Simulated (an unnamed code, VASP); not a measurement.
**ClF3 (Pnma) in two plane-wave programs**

Aim: how closely do two programs agree when they are given the same cell, functional and k mesh? The two relaxations start from unlike cells of this crystal (the structure described is the unnamed code's start), so only their ends are compared.

Method: plane waves, with VASP 6.6.1 beside it; PBE, in the unnamed code.

**1. The structure**

It takes space group Pnma (No. 62, orthorhombic). Conventional cell: a = 8.573 Å, b = 6.052 Å, c = 4.397 Å, α = 90.00°, β = 90.00°, γ = 90.00°. Cl has 3 F at 1.61 to 1.73 Å nearest. F has 1 Cl at 1.61 Å nearest. Nearest to F lie 1 Cl at 1.73 Å. Farther neighbours and most contacts between anions are not listed.

**2. VASP: relaxation of cell and atoms, PBE**

The relaxed volume is the usual yardstick between codes: in a stiff, nearly cubic crystal its relative difference is about their pressure difference at one cell divided by the bulk modulus.

Lines of VASP's logs that name or quote its potential files are left out.

Contents of INCAR:

```
SYSTEM = ClF3
PREC = Accurate
ENCUT = 600
EDIFF = 1E-07
NELM = 120
ISMEAR = -1
SIGMA = 0.01
LREAL = .FALSE.
ALGO = Normal
GGA = PE
NBANDS = 72
LORBIT = 11
LWAVE = .FALSE.
LCHARG = .FALSE.
ISIF = 3
IBRION = 2
NSW = 80
EDIFFG = -0.005
LASPH = .TRUE.
GGA_COMPAT = .FALSE.
NELMIN = 4
EFERMI = MIDGAP
KPAR = 4
```

Contents of POSCAR:

```
ClF3
1.0
    9.3300405858      0.0000000000      0.0000000000
    0.0000000000      6.3231657631      0.0000000000
    0.0000000000      0.0000000000      4.7467516182
Cl F
4 12
Direct
    0.1561838972      0.7500000826      0.6243432109
    0.8438161028      0.2500000826      0.3756567891
    0.6561838972      0.7500000826      0.8756567891
    0.3438161028      0.2500000826      0.1243432109
    0.0473294196      0.7500000826      0.8942248922
    0.8478968526      0.9737435102      0.3664895477
    0.3478968526      0.9737435102      0.1335104523
    0.5473294196      0.7500000826      0.6057751078
    0.3478968526      0.5262566550      0.1335104523
    0.9526705804      0.2500000826      0.1057751078
    0.8478968526      0.5262566550      0.3664895477
    0.1521031474      0.4737435102      0.6335104523
    0.6521031474      0.4737435102      0.8664895477
    0.1521031474      0.0262566550      0.6335104523
    0.6521031474      0.0262566550      0.8664895477
    0.4526705804      0.2500000826      0.3942248922
```

Contents of KPOINTS:

```
Automatic mesh
0
Gamma
3 5 6
0 0 0
```

The projector-augmented-wave data sets are Cl and F (PBE family, release 64).

Started as:

```console
mpirun -np 4 vasp_std
```

Numbers of over 12 decimals in the logs are rounded to 6 here.

What it wrote:

```text
[banner, memory and clock lines left out]
running    4 mpi-ranks, on    1 nodes
 distrk:  each k-point on    1 cores,    4 groups
 distr:  one band on    1 cores,    1 groups

 POSCAR found type information on POSCAR ClF
 POSCAR found :  2 types and      16 ions
 LDA part: xc-table for (Slater+PW92), standard interpolation
 POSCAR, INCAR and KPOINTS ok, starting setup
 FFT: planning ... GRIDC
 FFT: planning ... GRID_SOFT
 FFT: planning ... GRID
 WAVECAR not read
 entering main loop
       N       E                     dE             d eps       ncg     rms          rms(c)
DAV:   1     0.960015946668E+03    0.96002E+03   -0.65318E+04  3472   0.161E+03
DAV:   2     0.226722155858E+02   -0.93734E+03   -0.90783E+03  4272   0.365E+02
DAV:   3    -0.498662700636E+02   -0.72538E+02   -0.71618E+02  4160   0.106E+02
DAV:   4    -0.508175204406E+02   -0.95125E+00   -0.94954E+00  3920   0.134E+01
DAV:   5    -0.508323405792E+02   -0.14820E-01   -0.14818E-01  3944   0.157E+00    0.531E+01
DAV:   6    -0.396438431855E+02    0.11188E+02   -0.29361E+01  3688   0.305E+01    0.283E+01
DAV:   7    -0.392337632065E+02    0.41008E+00   -0.60750E+00  3904   0.108E+01    0.253E+01
DAV:   8    -0.392276436445E+02    0.61196E-02   -0.44669E-01  3944   0.326E+00    0.869E+00
DAV:   9    -0.391760040365E+02    0.51640E-01   -0.28136E-01  3832   0.255E+00    0.306E+00
DAV:  10    -0.391700477347E+02    0.59563E-02   -0.17147E-02  4128   0.763E-01    0.228E+00
DAV:  11    -0.391699349645E+02    0.11277E-03   -0.31722E-03  3800   0.245E-01    0.121E+00
DAV:  12    -0.391696334565E+02    0.30151E-03   -0.73512E-04  3896   0.130E-01    0.341E-01
DAV:  13    -0.391695882438E+02    0.45213E-04   -0.28935E-04  3816   0.922E-02    0.912E-02
DAV:  14    -0.391695894601E+02   -0.12163E-05   -0.20701E-05  3888   0.231E-02    0.822E-02
DAV:  15    -0.391695899926E+02   -0.53245E-06   -0.43113E-06  3960   0.816E-03    0.345E-02
DAV:  16    -0.391695892521E+02    0.74041E-06   -0.11438E-06  3776   0.572E-03    0.711E-03
DAV:  17    -0.391695894916E+02   -0.23950E-06   -0.19356E-07  2712   0.207E-03    0.103E-02
DAV:  18    -0.391695894216E+02    0.70017E-07   -0.13153E-07  2104   0.195E-03
   1 F= -.39169589E+02 E0= -.39169589E+02  d E =-.391696E+02
[... from here on, the cycles between the ionic steps are left out ...]
   2 F= -.39169625E+02 E0= -.39169625E+02  d E =-.357085E-04
   3 F= -.39169651E+02 E0= -.39169651E+02  d E =-.610952E-04
   9 F= -.39170058E+02 E0= -.39170058E+02  d E =-.130216E-03
  10 F= -.39170164E+02 E0= -.39170164E+02  d E =-.236735E-03
  11 F= -.39170175E+02 E0= -.39170175E+02  d E =-.248177E-03
  12 F= -.39170191E+02 E0= -.39170191E+02  d E =-.152934E-04
  13 F= -.39170242E+02 E0= -.39170242E+02  d E =-.665821E-04
  14 F= -.39170303E+02 E0= -.39170303E+02  d E =-.127167E-03
  15 F= -.39170252E+02 E0= -.39170252E+02  d E =-.764768E-04
  16 F= -.39170311E+02 E0= -.39170311E+02  d E =-.135746E-03
 curvature:  -0.59 expect dE=-0.709E-04 dE for cont linesearch -0.188E-06
 trial: gam= 1.66719 g(F)=  0.665E-04 g(S)=  0.540E-04 ort =-0.711E-05 (trialstep = 0.280E+00)
 search vector abs. value=  0.536E-03
 bond charge predicted
       N       E                     dE             d eps       ncg     rms          rms(c)
DAV:   1    -0.391703958650E+02   -0.84670E-04   -0.61648E-03  3456   0.359E-01    0.134E-01
DAV:   2    -0.391703505052E+02    0.45360E-04   -0.17765E-04  3952   0.637E-02    0.340E-02
DAV:   3    -0.391703384530E+02    0.12052E-04   -0.15894E-05  3888   0.185E-02    0.149E-02
DAV:   4    -0.391703349493E+02    0.35037E-05   -0.67340E-06  3960   0.127E-02    0.121E-02
DAV:   5    -0.391703346203E+02    0.32908E-06   -0.32865E-07  3072   0.353E-03    0.872E-03
DAV:   6    -0.391703341748E+02    0.44541E-06   -0.19196E-07  2416   0.261E-03    0.163E-03
DAV:   7    -0.391703341356E+02    0.39281E-07   -0.25681E-08  1888   0.786E-04
  17 F= -.39170334E+02 E0= -.39170334E+02  d E =-.229120E-04
 trial-energy change:   -0.000023  1 .order   -0.000022   -0.000030   -0.000013
 step:   0.3985(harm=  0.4768)  dis= 0.00048  next Energy=   -39.170337 (dE=-0.257E-04)
 reached required accuracy - stopping structural energy minimisation
```

OUTCAR, selected parts (step 2):

```text
ion  position               nearest neighbor table
   1  0.156  0.750  0.624-   5 1.63  14 1.75  12 1.75
   2  0.844  0.250  0.376-  10 1.63  11 1.75   6 1.75
   3  0.656  0.750  0.876-   8 1.63  15 1.75  13 1.75
   4  0.344  0.250  0.124-  16 1.63   9 1.75   7 1.75
   5  0.047  0.750  0.894-   1 1.63
   6  0.848  0.974  0.366-   2 1.75
   7  0.348  0.974  0.134-   4 1.75
   8  0.547  0.750  0.606-   3 1.63
   9  0.348  0.526  0.134-   4 1.75
  10  0.953  0.250  0.106-   2 1.63
  11  0.848  0.526  0.366-   2 1.75
  12  0.152  0.474  0.634-   1 1.75
  13  0.652  0.474  0.866-   3 1.75
  14  0.152  0.026  0.634-   1 1.75
  15  0.652  0.026  0.866-   3 1.75
  16  0.453  0.250  0.394-   4 1.63

  LATTYP: Found a simple orthorhombic cell.
 ALAT       =     4.7467516182
 B/A-ratio  =     1.3321037778
 C/A-ratio  =     1.9655632602

 Subroutine GETGRP returns: Found  8 space group operations
 (whereof  2 operations were pure point group operations)

The static configuration has the point symmetry S_2 .
 The point group associated with its full space group is D_2h.

 Found     24 irreducible k-points:

   k-points           NKPTS =     24   k-points in BZ     NKDIM =     24   number of bands    NBANDS=     72

   dimension x,y,z NGX =    80 NGY =   54 NGZ =   40
   dimension x,y,z NGXF=   160 NGYF=  108 NGZF=   80

   ENCUT  =  600.0 eV  44.10 Ry    6.64 a.u.  18.63 12.63  9.48*2*pi/ulx,y,z

   NELECT =     112.0000    total number of electrons

 k-points in reciprocal lattice and weights: Automatic mesh
   0.00000000  0.00000000  0.00000000       0.011
   0.33333333  0.00000000  0.00000000       0.022
   0.00000000  0.20000000  0.00000000       0.022
   0.33333333  0.20000000  0.00000000       0.044
   0.00000000  0.40000000  0.00000000       0.022
   0.33333333  0.40000000  0.00000000       0.044
   0.00000000  0.00000000  0.16666667       0.022
   0.33333333  0.00000000  0.16666667       0.044
   0.00000000  0.20000000  0.16666667       0.044
[...]
0.00000000  0.40000000  0.50000000       0.022
   0.33333333  0.40000000  0.50000000       0.044

 average (electrostatic) potential at core
       1-100.5410       2-100.5410       3-100.5410       4-100.5410       5 -82.1413
       6 -80.2900       7 -80.2900       8 -82.1413       9 -80.2900      10 -82.1413
      11 -80.2900      12 -80.2900      13 -80.2900      14 -80.2900      15 -80.2900
      16 -82.1413

 E-fermi :  -1.0871

 k-point     1 :       0.0000    0.0000    0.0000
  band No.  band energies     occupation
    ...
     52      -4.0070      2.00000
     53      -2.7217      2.00000
     54      -2.6598      2.00000
     55      -2.6105      2.00000
     56      -2.4188      2.00000
     57       0.3000      0.00000
     58       0.3479      0.00000
     59       0.4737      0.00000
     60       0.4934      0.00000
     61       2.5666      0.00000
    ...

 k-point     2 :       0.3333    0.0000    0.0000
  band No.  band energies     occupation
    ...
     52      -3.9945      2.00000
     53      -2.7183      2.00000
     54      -2.6974      2.00000
     55      -2.5403      2.00000
     56      -2.4546      2.00000
     57       0.3429      0.00000
     58       0.3835      0.00000
     59       0.4297      0.00000
     60       0.4562      0.00000
     61       2.5787      0.00000
    ...

 k-point     3 :       0.0000    0.2000    0.0000
  band No.  band energies     occupation
    ...
     52      -3.9192      2.00000
     53      -2.6645      2.00000
     54      -2.6260      2.00000
     55      -2.5833      2.00000
     56      -2.4213      2.00000
     57       0.3186      0.00000
     58       0.3379      0.00000
     59       0.4871      0.00000
     60       0.5043      0.00000
     61       2.3844      0.00000
    ...

  Total        0.0095316     -0.0443071     -0.0314151      0.0000000      0.0000000      0.0000000
  in kB        0.0541956     -0.2519238     -0.1786220      0.0000000      0.0000000      0.0000000
  external PRESSURE =      -0.1254501 kB  Pullay stress =       0.0000000 kB

  energy-cutoff  :      600.00
  volume of cell :      281.78
      direct lattice vectors                 reciprocal lattice vectors
     9.394644579  0.000000000  0.000000000     0.106443622  0.000000000  0.000000000
     0.000000000  6.304795943  0.000000000     0.000000000  0.158609416 -0.000000000
     0.000000000  0.000000000  4.757326917     0.000000000 -0.000000000  0.210202077

 POSITION                                       TOTAL-FORCE (eV/Angst)
 -----------------------------------------------------------------------------------
      1.46718      4.72860      2.97358         0.001122      0.000000      0.004457
      7.92747      1.57620      1.78375        -0.001122      0.000000     -0.004457
      6.16450      4.72860      4.16241         0.001122      0.000000     -0.004457
      3.23014      1.57620      0.59492        -0.001122      0.000000      0.004457
      0.44758      4.72860      4.25092         0.001838      0.000000     -0.000931
      7.96580      6.13444      1.73944        -0.000389      0.004969     -0.000361
      3.26848      6.13444      0.63923        -0.000389      0.004969      0.000361
      5.14490      4.72860      2.88507         0.001838      0.000000      0.000931
      3.26848      3.32275      0.63923        -0.000389     -0.004969      0.000361
      8.94707      1.57620      0.50640        -0.001838      0.000000      0.000931
      7.96580      3.32275      1.73944        -0.000389     -0.004969     -0.000361
      1.42885      2.98204      3.01789         0.000389      0.004969      0.000361
      6.12617      2.98204      4.11810         0.000389      0.004969     -0.000361
      1.42885      0.17036      3.01789         0.000389     -0.004969      0.000361
      6.12617      0.17036      4.11810         0.000389     -0.004969     -0.000361
      4.24975      1.57620      1.87226        -0.001838      0.000000     -0.000931
 -----------------------------------------------------------------------------------
    total drift:                               -0.000524     -0.000999     -0.001537

  FREE ENERGIE OF THE ION-ELECTRON SYSTEM (eV)
  ---------------------------------------------------
  free  energy   TOTEN  =       -39.1703341356 eV

  energy  without entropy=      -39.1703341356  energy(sigma->0) =      -39.17033414

 reached required accuracy - stopping structural energy minimisation

 total charge
# of ion       s       p       d       tot
------------------------------------------
    1        1.671   2.964   0.000   4.636
    2        1.671   2.964   0.000   4.636
    3        1.671   2.964   0.000   4.636
    4        1.671   2.964   0.000   4.636
    5        1.759   4.243   0.000   6.003
    6        1.752   4.263   0.000   6.015
    7        1.752   4.263   0.000   6.015
    8        1.759   4.243   0.000   6.003
    9        1.752   4.263   0.000   6.015
   10        1.759   4.243   0.000   6.003
   11        1.752   4.263   0.000   6.015
   12        1.752   4.263   0.000   6.015
   13        1.752   4.263   0.000   6.015
   14        1.752   4.263   0.000   6.015
   15        1.752   4.263   0.000   6.015
   16        1.759   4.243   0.000   6.003
--------------------------------------------------
tot         27.736  62.935   0.000  90.671

[... 3 further parts left out ...]
```

The run keeps the 8 symmetry operations of its start, so it cannot find a distortion of lower symmetry.

(Continued in part 2 of 2.)

[Lines on the potential files, build, host, timing and source positions are cut from VASP's logs without a mark.]

[Logs are printed without paths, hosts, clocks, repeated set-up lines and the standing remarks that a program may print on its own settings, such as how far it seeks lower states.]

[Hosts, paths, dates, database ids (printed as entryN), source tags and the programs' standing remarks are cut or masked in the printed files.]

[VASP runs that did not converge can be left out without a line of their own.]
